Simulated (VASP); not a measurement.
# A vacancy on the Sn site in SnPHO3, part 13 of 17

How easily does a vacancy on the Sn site form in SnPHO3? The host is relaxed first, then a supercell is run with and without the defect. The start is a cell from a database of measured crystal structures.

VASP 6.6.1, plane waves and PAW; the level of theory is named at each step.

So far. Step 12 (Going on with the relaxation): The 3 first neighbours (O) lie 2.19 Å from the site on average (2.16 to 2.22) in the perfect crystal and 2.59 Å on average after the relaxation (+18.5 %, spread from 2.29 to 2.93 Å). Step 12 (Going on with the relaxation): Levels at the Fermi energy are partly filled: the carrier is shared among close levels or spread over a band.

### 15. Relax the defect, with spin, charge 2

This step: PBEsol, spin-polarised, with small moments to start from; plane waves and PAW (Sn, P, O, H) (VASP 6.6.1).

The run without spin left next to no gap between filled and empty levels, or none was read from it, so the cell relaxes again with spin allowed, from small moments on four atoms at or near the defect.

This cell carries charge +2, set by NELECT and balanced by a uniform background.

File INCAR:

```
SYSTEM = Sn3P4H4O12
PREC = Normal
ENCUT = 400
EDIFF = 1E-05
NELM = 120
ISMEAR = 0
SIGMA = 0.05
LREAL = Auto
ALGO = Fast
GGA = PS
NELECT = 106
NBANDS = 89
ISPIN = 2
MAGMOM = 0 0 0 0 0 0 0 0.6 0 0.6 0 0 0 0.6 0 0 0.6 0 0 0 0 0 0
LORBIT = 11
LWAVE = True
LCHARG = .FALSE.
NCORE = 4
LASPH = .TRUE.
IBRION = 2
NSW = 40
ISIF = 2
EDIFFG = -0.03
POTIM = 0.4
MAXMIX = 40
ISYM = 0
```

File POSCAR:

```
Sn3P4H4O12
1.0
    3.5198677283     -6.0019108099     -0.0608272727
    3.5198677283      6.0019108099     -0.0608272727
   -4.9286754234      0.0000000000      8.0123231586
Sn P O H
3 4 12 4
Direct
    0.9579217922      0.2562313375      0.7667761145
    0.4612653912      0.0025937643      0.0776759584
    0.2540179933      0.8861045614      0.5146321536
    0.3224870404      0.6252247529      0.2160532747
    0.3881483502      0.6385808024      0.7245842353
    0.6442125929      0.3903977553      0.4473087731
    0.6060547726      0.3433772128      0.8973556067
    0.1600792360      0.6915604179      0.2757666084
    0.2806384013      0.7022838967      0.8484993401
    0.6673706316      0.2303451517      0.0100379273
    0.5895106063      0.2025137631      0.5182125420
    0.5380224479      0.8556646127      0.2139568895
    0.4701195646      0.8188181317      0.6475392952
    0.9206159375      0.5817148260      0.4912424697
    0.8246648081      0.4759299723      0.8655425303
    0.1606766327      0.3912145769      0.0478939811
    0.1884409863      0.3653287170      0.6012559679
    0.4623398311      0.2425751277      0.2498582035
    0.3379851046      0.1321591132      0.7367261083
    0.4628861058      0.6100445596      0.3452333827
    0.6241095011      0.7071049927      0.8310405393
    0.5706084638      0.5113240220      0.9866848937
    0.5622480286      0.5286350423      0.5073539649
```

File KPOINTS:

```
Automatic mesh
0
Gamma
2 2 2
0 0 0
```

The projector-augmented-wave data sets are Sn, P, O and H (PBE family, release 64).

Command:

```sh
$ mpirun -np 4 vasp_std
```

What it wrote:

```text
[... set-up lines as in an earlier step ...]
 entering main loop
       N       E                     dE             d eps       ncg     rms          rms(c)
DAV:   1     0.521044548855E+03    0.52104E+03   -0.43197E+04  2896   0.857E+02
DAV:   2    -0.118127928089E+03   -0.63917E+03   -0.61348E+03  3550   0.232E+02
DAV:   3    -0.163805986271E+03   -0.45678E+02   -0.45160E+02  3504   0.639E+01
DAV:   4    -0.164377086283E+03   -0.57110E+00   -0.56964E+00  3568   0.773E+00
DAV:   5    -0.164386053780E+03   -0.89675E-02   -0.89644E-02  3424   0.918E-01BRMIX: very serious problems
 the old and the new charge density differ
 old charge density:   108.00000 new  106.00000
    0.391E+01
RMM:   6    -0.148932065328E+03    0.15454E+02   -0.38951E+01  2848   0.167E+01    0.171E+01
RMM:   7    -0.148499393599E+03    0.43267E+00   -0.32929E+00  2848   0.485E+00    0.822E+00
RMM:   8    -0.148253372451E+03    0.24602E+00   -0.72775E-01  2848   0.278E+00    0.155E+00
RMM:   9    -0.148270392674E+03   -0.17020E-01   -0.11679E-01  2848   0.105E+00    0.573E-01
RMM:  10    -0.148273421154E+03   -0.30285E-02   -0.38730E-02  2862   0.522E-01    0.382E-01
RMM:  11    -0.148276311745E+03   -0.28906E-02   -0.10288E-02  2849   0.278E-01    0.154E-01
RMM:  12    -0.148276494500E+03   -0.18276E-03   -0.22982E-03  2852   0.150E-01    0.710E-02
RMM:  13    -0.148276743853E+03   -0.24935E-03   -0.79962E-04  2848   0.894E-02    0.403E-02
RMM:  14    -0.148276750607E+03   -0.67534E-05   -0.22764E-04  2830   0.399E-02    0.173E-02
RMM:  15    -0.148276756035E+03   -0.54281E-05   -0.68116E-05  2565   0.219E-02
   1 F= -.14827676E+03 E0= -.14827676E+03  d E =-.148277E+03  mag=    -0.0004
 curvature:   0.00 expect dE= 0.000E+00 dE for cont linesearch  0.000E+00
 trial: gam= 0.00000 g(F)=  0.154E-02 g(S)=  0.000E+00 ort = 0.000E+00 (trialstep = 0.100E+01)
 search vector abs. value=  0.154E-02
 bond charge predicted
       N       E                     dE             d eps       ncg     rms          rms(c)
DAV:   1    -0.148276683631E+03    0.66976E-04   -0.18263E-01  3251   0.150E+00    0.269E-01
RMM:   2    -0.148277050953E+03   -0.36732E-03   -0.53101E-03  2848   0.233E-01    0.819E-02
RMM:   3    -0.148277023019E+03    0.27934E-04   -0.40005E-04  2848   0.745E-02    0.330E-02
RMM:   4    -0.148277017816E+03    0.52027E-05   -0.84209E-05  2833   0.322E-02
   2 F= -.14827702E+03 E0= -.14827702E+03  d E =-.261781E-03  mag=     0.0003
[... from here on, the cycles between the ionic steps are left out ...]
   3 F= -.14827722E+03 E0= -.14827722E+03  d E =-.463584E-03  mag=     0.0000
   4 F= -.14827744E+03 E0= -.14827744E+03  d E =-.222580E-03  mag=     0.0000
   5 F= -.14827747E+03 E0= -.14827747E+03  d E =-.250485E-03  mag=     0.0000
   6 F= -.14827775E+03 E0= -.14827775E+03  d E =-.282339E-03  mag=    -0.0001
   7 F= -.14827779E+03 E0= -.14827779E+03  d E =-.317289E-03  mag=    -0.0000
   8 F= -.14827805E+03 E0= -.14827805E+03  d E =-.264106E-03  mag=    -0.0000
   9 F= -.14827838E+03 E0= -.14827838E+03  d E =-.594710E-03  mag=    -0.0000
  10 F= -.14827862E+03 E0= -.14827862E+03  d E =-.234431E-03  mag=    -0.0000
  11 F= -.14827873E+03 E0= -.14827873E+03  d E =-.352253E-03  mag=     0.0000
  12 F= -.14827904E+03 E0= -.14827904E+03  d E =-.303666E-03  mag=     0.0000
  13 F= -.14827928E+03 E0= -.14827928E+03  d E =-.544277E-03  mag=    -0.0000
  14 F= -.14827946E+03 E0= -.14827946E+03  d E =-.180467E-03  mag=    -0.0001
  15 F= -.14827982E+03 E0= -.14827982E+03  d E =-.536458E-03  mag=    -0.0000
  16 F= -.14827988E+03 E0= -.14827988E+03  d E =-.604157E-03  mag=    -0.0000
  17 F= -.14828018E+03 E0= -.14828018E+03  d E =-.295233E-03  mag=    -0.0000
  18 F= -.14828053E+03 E0= -.14828053E+03  d E =-.649658E-03  mag=    -0.0000
  19 F= -.14828077E+03 E0= -.14828077E+03  d E =-.238624E-03  mag=    -0.0001
  20 F= -.14828083E+03 E0= -.14828083E+03  d E =-.295212E-03  mag=     0.0000
  21 F= -.14828102E+03 E0= -.14828102E+03  d E =-.194837E-03  mag=     0.0001
  22 F= -.14828112E+03 E0= -.14828112E+03  d E =-.289016E-03  mag=     0.0000
 curvature:  -1.67 expect dE=-0.774E-03 dE for cont linesearch -0.116E-05
 trial: gam= 0.83519 g(F)=  0.463E-03 g(S)=  0.000E+00 ort = 0.397E-04 (trialstep = 0.509E+00)
 search vector abs. value=  0.211E-02
 bond charge predicted
       N       E                     dE             d eps       ncg     rms          rms(c)
DAV:   1    -0.148281206522E+03   -0.98163E-04   -0.59860E-02  2854   0.844E-01    0.791E-02
RMM:   2    -0.148281305275E+03   -0.98753E-04   -0.12562E-03  2848   0.118E-01    0.321E-02
RMM:   3    -0.148281311564E+03   -0.62892E-05   -0.88769E-05  2846   0.349E-02
  23 F= -.14828131E+03 E0= -.14828131E+03  d E =-.194888E-03  mag=    -0.0002
 trial-energy change:   -0.000195  1 .order   -0.000174   -0.000253   -0.000095
 step:   0.8168(harm=  0.8168)  dis= 0.00215  next Energy=  -148.281319 (dE=-0.203E-03)
 reached required accuracy - stopping structural energy minimisation
 writing wavefunctions
```

Wall time 3.4 min (4 MPI ranks of Intel Xeon 6975P-C (Granite Rapids), shared host); peak memory 0.77 GiB; 13 min of CPU time.

From OUTCAR (step 15):

```text
NELECT = 106

 ion  position               nearest neighbor table
   1  0.958  0.256  0.767-  15 2.27  16 2.28   9 2.49  17 2.53  11 2.74  13 2.83   5 3.11   7 3.25

   k-points           NKPTS =      8   k-points in BZ     NKDIM =      8   number of bands    NBANDS=     89

 E-fermi :   1.2935

 spin component 1
 k-point     1 :       0.0000    0.0000    0.0000
  band No.  band energies     occupation
    ...
     49      -0.4330      1.00000
     50      -0.3011      1.00000
     51      -0.2826      1.00000
     52      -0.0056      1.00000
     53       0.7853      1.00000
     54       2.2729      0.00000
     55       2.8265      0.00000
     56       5.1565      0.00000
     57       5.9135      0.00000
     58       5.9645      0.00000
    ...

 k-point     2 :       0.5000    0.0000    0.0000
  band No.  band energies     occupation
    ...
     49      -0.5421      1.00000
     50      -0.2973      1.00000
     51      -0.1155      1.00000
     52      -0.0416      1.00000
     53       0.9707      1.00000
     54       2.7802      0.00000
     55       2.8915      0.00000
     56       4.9941      0.00000
     57       5.5984      0.00000
     58       5.9091      0.00000
    ...

  Total      -31.1711859    -19.0372933    -24.9706240      1.5101611     -2.9552323     -0.0835083
  in kB     -149.1080012    -91.0652797   -119.4474874      7.2238865    -14.1364137     -0.3994637
  external PRESSURE =    -119.8735894 kB  Pullay stress =       0.0000000 kB

 POSITION                                       TOTAL-FORCE (eV/Angst)
 -----------------------------------------------------------------------------------
      0.50598     -4.20206      6.07129         0.009912      0.004296     -0.002557
      1.25181     -2.76379      0.59041         0.001313     -0.012977      0.014986
      1.47786      3.79825      4.06073        -0.004753      0.003631      0.006689
      2.25692      1.83044      1.67125         0.006359      0.002593      0.009462
      0.05704      1.48629      5.73420        -0.012470     -0.007167     -0.013285
      1.43983     -1.52083      3.52036         0.004013      0.002876     -0.008043
     -1.08544     -1.57486      7.13846        -0.008253      0.002863     -0.010525
      1.63026      3.20521      2.16016        -0.003868      0.009240      0.002300
     -0.71911      2.50122      6.73661        -0.002825      0.002674      0.003427
      3.10942     -2.63603      0.02012         0.003769     -0.001860     -0.006081
      0.23089     -2.31449      4.10108         0.009926      0.004286     -0.001303
      3.83749      1.91223      1.63179        -0.008923      0.003454      0.002269
      1.35347      2.09418      5.10348         0.015328      0.001877      0.008506
      2.86415     -2.02941      3.86699        -0.009185      0.000880     -0.001535
      0.31229     -2.08041      6.86274        -0.005344      0.002324     -0.000047
      1.69442      1.39805      0.34572        -0.005980     -0.001676     -0.007466
     -0.99480      1.04003      4.77318         0.007007      0.003387     -0.002168
      1.27370     -1.32885      1.95532        -0.001995     -0.003293      0.010239
     -1.97982     -1.23096      5.88128         0.002559     -0.002938      0.009465
      2.05272      0.89644      2.69806        -0.011552      0.004259     -0.002177
      0.61929      0.48601      6.56367         0.005883     -0.011814      0.001258
     -1.08410     -0.35903      7.85910         0.009708     -0.006259     -0.001769
      1.33713     -0.19633      3.99214        -0.000628     -0.000659     -0.011647
 -----------------------------------------------------------------------------------
    total drift:                                0.003985     -0.016742     -0.011962

  FREE ENERGIE OF THE ION-ELECTRON SYSTEM (eV)
  ---------------------------------------------------
  free  energy   TOTEN  =      -148.2813115644 eV

  energy  without entropy=     -148.2813115644  energy(sigma->0) =     -148.28131156

 magnetization (x)
# of ion       s       p       d       tot
------------------------------------------
    1        0.000  -0.000  -0.000  -0.000
    2       -0.000  -0.000  -0.000  -0.000
    3       -0.000  -0.000  -0.000  -0.000
    4        0.000   0.000   0.000   0.000
    5        0.000   0.000   0.000   0.000
    6        0.000   0.000   0.000   0.000
    7        0.000   0.000   0.000   0.000
    8       -0.000   0.000   0.000   0.000
    9       -0.000   0.000   0.000   0.000
   10       -0.000   0.000   0.000   0.000
   11       -0.000   0.000   0.000   0.000
   12        0.000   0.000   0.000   0.000
   13        0.000   0.000   0.000   0.000
   14       -0.000   0.000   0.000   0.000
   15        0.000   0.000   0.000   0.000
   16        0.000   0.000   0.000   0.000
   17        0.000   0.000   0.000   0.000
   18        0.000   0.000   0.000   0.000
   19       -0.000   0.000   0.000   0.000
   20       -0.000   0.000   0.000  -0.000
   21        0.000   0.000   0.000   0.000
   22        0.000   0.000   0.000   0.000
   23        0.000   0.000   0.000   0.000
--------------------------------------------------
tot          0.000   0.000  -0.000   0.000

[... 5 parts as in an earlier step ...]

[... 13 further parts left out ...]
```

CONTCAR:

```
Sn3P4H4O12
   1.00000000000000
     3.5198677282999999   -6.0019108099000000   -0.0608272727000000
     3.5198677282999999    6.0019108099000000   -0.0608272727000000
    -4.9286754233999996    0.0000000000000000    8.0123231585999992
  Sn              P               O               H
     3     4    12     4
Direct
     0.9589211622619110    0.2588006781782823    0.7669881895547173
     0.4621179943878754    0.0016329094086643    0.0772085655871645
     0.2544087239951833    0.8872496550055015    0.5154783123662239
     0.3191582640922666    0.6241341787177881    0.2157457406815824
     0.3908131418167938    0.6384491795195705    0.7234868071467483
     0.6443394447419269    0.3909481807460282    0.4472282255760258
     0.6058169683527429    0.3434243634256048    0.8981415830335523
     0.1578361097694757    0.6918684940242862    0.2760554173084844
     0.2833578085624295    0.7000947086122605    0.8482470654209875
     0.6678174434582452    0.2286189531880123    0.0093161972539173
     0.5881687163621102    0.2025433950692012    0.5178492826114047
     0.5357926996811104    0.8543957192905620    0.2142137471682804
     0.4706050861109705    0.8195243268725459    0.6467478350896140
     0.9218211275157335    0.5836933441032963    0.4940600335782663
     0.8242633776102772    0.4776395109414018    0.8664069438573936
     0.1573462295913100    0.3902802991406817    0.0473059347244614
     0.1920919158852747    0.3653757681630108    0.5999617192501001
     0.4662699808240143    0.2448658896207832    0.2494382764002488
     0.3377230273257409    0.1326282746068232    0.7376005591086614
     0.4583362424038619    0.6076945151659399    0.3448317922673045
     0.6281285544686664    0.7091047919218930    0.8293488684275264
     0.5683696518755815    0.5085506138293658    0.9890518053618099
     0.5609205490065134    0.5282093605484984    0.5065178584255052
```

The steps of the relaxation (22 of 23):

| step | energy less that of the first step (eV) | largest force (eV/Å) |
| --- | --- | --- |
| 1 | 0.0000 | 0.0734 |
| 2 | -0.0003 | 0.1258 |
| 3 | -0.0005 | 0.0674 |
| 4 | -0.0007 | 0.1012 |
| 5 | -0.0007 | 0.0648 |
| 6 | -0.0010 | 0.0398 |
| 7 | -0.0010 | 0.0581 |
| 8 | -0.0013 | 0.0450 |
| 9 | -0.0016 | 0.0451 |
| 10 | -0.0019 | 0.0316 |
| 11 | -0.0020 | 0.0611 |
| 13 | -0.0025 | 0.0892 |
| 14 | -0.0027 | 0.0763 |
| 15 | -0.0031 | 0.0576 |
| 16 | -0.0031 | 0.0675 |
| 17 | -0.0034 | 0.0430 |
| 18 | -0.0038 | 0.0617 |
| 19 | -0.0040 | 0.0328 |
| 20 | -0.0041 | 0.0678 |
| 21 | -0.0043 | 0.0304 |
| 22 | -0.0044 | 0.0447 |
| 23 | -0.0046 | 0.0199 |

The atoms that moved most (Å):

| atom | dx | dy | dz | length |
| --- | --- | --- | --- | --- |
| H22 | -0.029 | -0.003 | 0.019 | 0.035 |
| H21 | 0.030 | -0.012 | -0.014 | 0.035 |
| O17 | 0.019 | -0.022 | -0.011 | 0.031 |
| O9 | 0.003 | -0.029 | -0.002 | 0.030 |
| O18 | 0.024 | -0.010 | -0.004 | 0.026 |
| H20 | -0.022 | 0.013 | -0.003 | 0.026 |
| P5 | 0.014 | -0.017 | -0.009 | 0.024 |
| O14 | -0.003 | 0.005 | 0.022 | 0.023 |

The relaxed structure:

```cif
data_structure
_symmetry_space_group_name_H-M 'P 1'
_symmetry_Int_Tables_number 1
_cell_length_a 6.9582
_cell_length_b 6.9582
_cell_length_c 9.4069
_cell_angle_alpha 105.812
_cell_angle_beta 105.812
_cell_angle_gamma 119.213
_cell_volume 334.94
loop_
_atom_site_label
_atom_site_type_symbol
_atom_site_fract_x
_atom_site_fract_y
_atom_site_fract_z
_atom_site_occupancy
Sn1 Sn 0.95892 0.25880 0.76699 1
Sn2 Sn 0.46212 0.00163 0.07721 1
Sn3 Sn 0.25441 0.88725 0.51548 1
P4 P 0.31916 0.62413 0.21575 1
P5 P 0.39081 0.63845 0.72349 1
P6 P 0.64434 0.39095 0.44723 1
P7 P 0.60582 0.34342 0.89814 1
O8 O 0.15784 0.69187 0.27606 1
O9 O 0.28336 0.70009 0.84825 1
O10 O 0.66782 0.22862 0.00932 1
O11 O 0.58817 0.20254 0.51785 1
O12 O 0.53579 0.85440 0.21421 1
O13 O 0.47061 0.81952 0.64675 1
O14 O 0.92182 0.58369 0.49406 1
O15 O 0.82426 0.47764 0.86641 1
O16 O 0.15735 0.39028 0.04731 1
O17 O 0.19209 0.36538 0.59996 1
O18 O 0.46627 0.24487 0.24944 1
O19 O 0.33772 0.13263 0.73760 1
H20 H 0.45834 0.60769 0.34483 1
H21 H 0.62813 0.70910 0.82935 1
H22 H 0.56837 0.50855 0.98905 1
H23 H 0.56092 0.52821 0.50652 1
```

Numbers from this step:

| Property | Result |
| --- | --- |
| electronic cycles | 89 |
| electrons | 106 |
| free energy (TOTEN) | -148.2813 eV |
| Fermi energy | 1.294 eV |

The run ended after 23 ionic steps, 0.005 eV below its first step, once the forces on the free atoms met EDIFFG = -0.03.

The 3 first neighbours (O) lie 2.19 Å from the site on average (2.16 to 2.22) in the perfect crystal and 2.87 Å on average after the relaxation (+31.4 %, spread from 2.78 to 3.03 Å).

(Continued in part 14 of 17.)

[Lines on the potential files, build, host, timing and source positions are cut from VASP's logs without a mark.]

[Logs are printed without paths, hosts, clocks, repeated set-up lines and the standing remarks that a program may print on its own settings, such as how far it seeks lower states.]

[Hosts, paths, dates, database ids (printed as entryN), source tags and the programs' standing remarks are cut or masked in the printed files.]

[In band tables of VASP the shares of atoms and orbitals are scaled to a sum of 1 inside the atoms' spheres.]

[Runs that stopped without an error message from VASP are left out.]
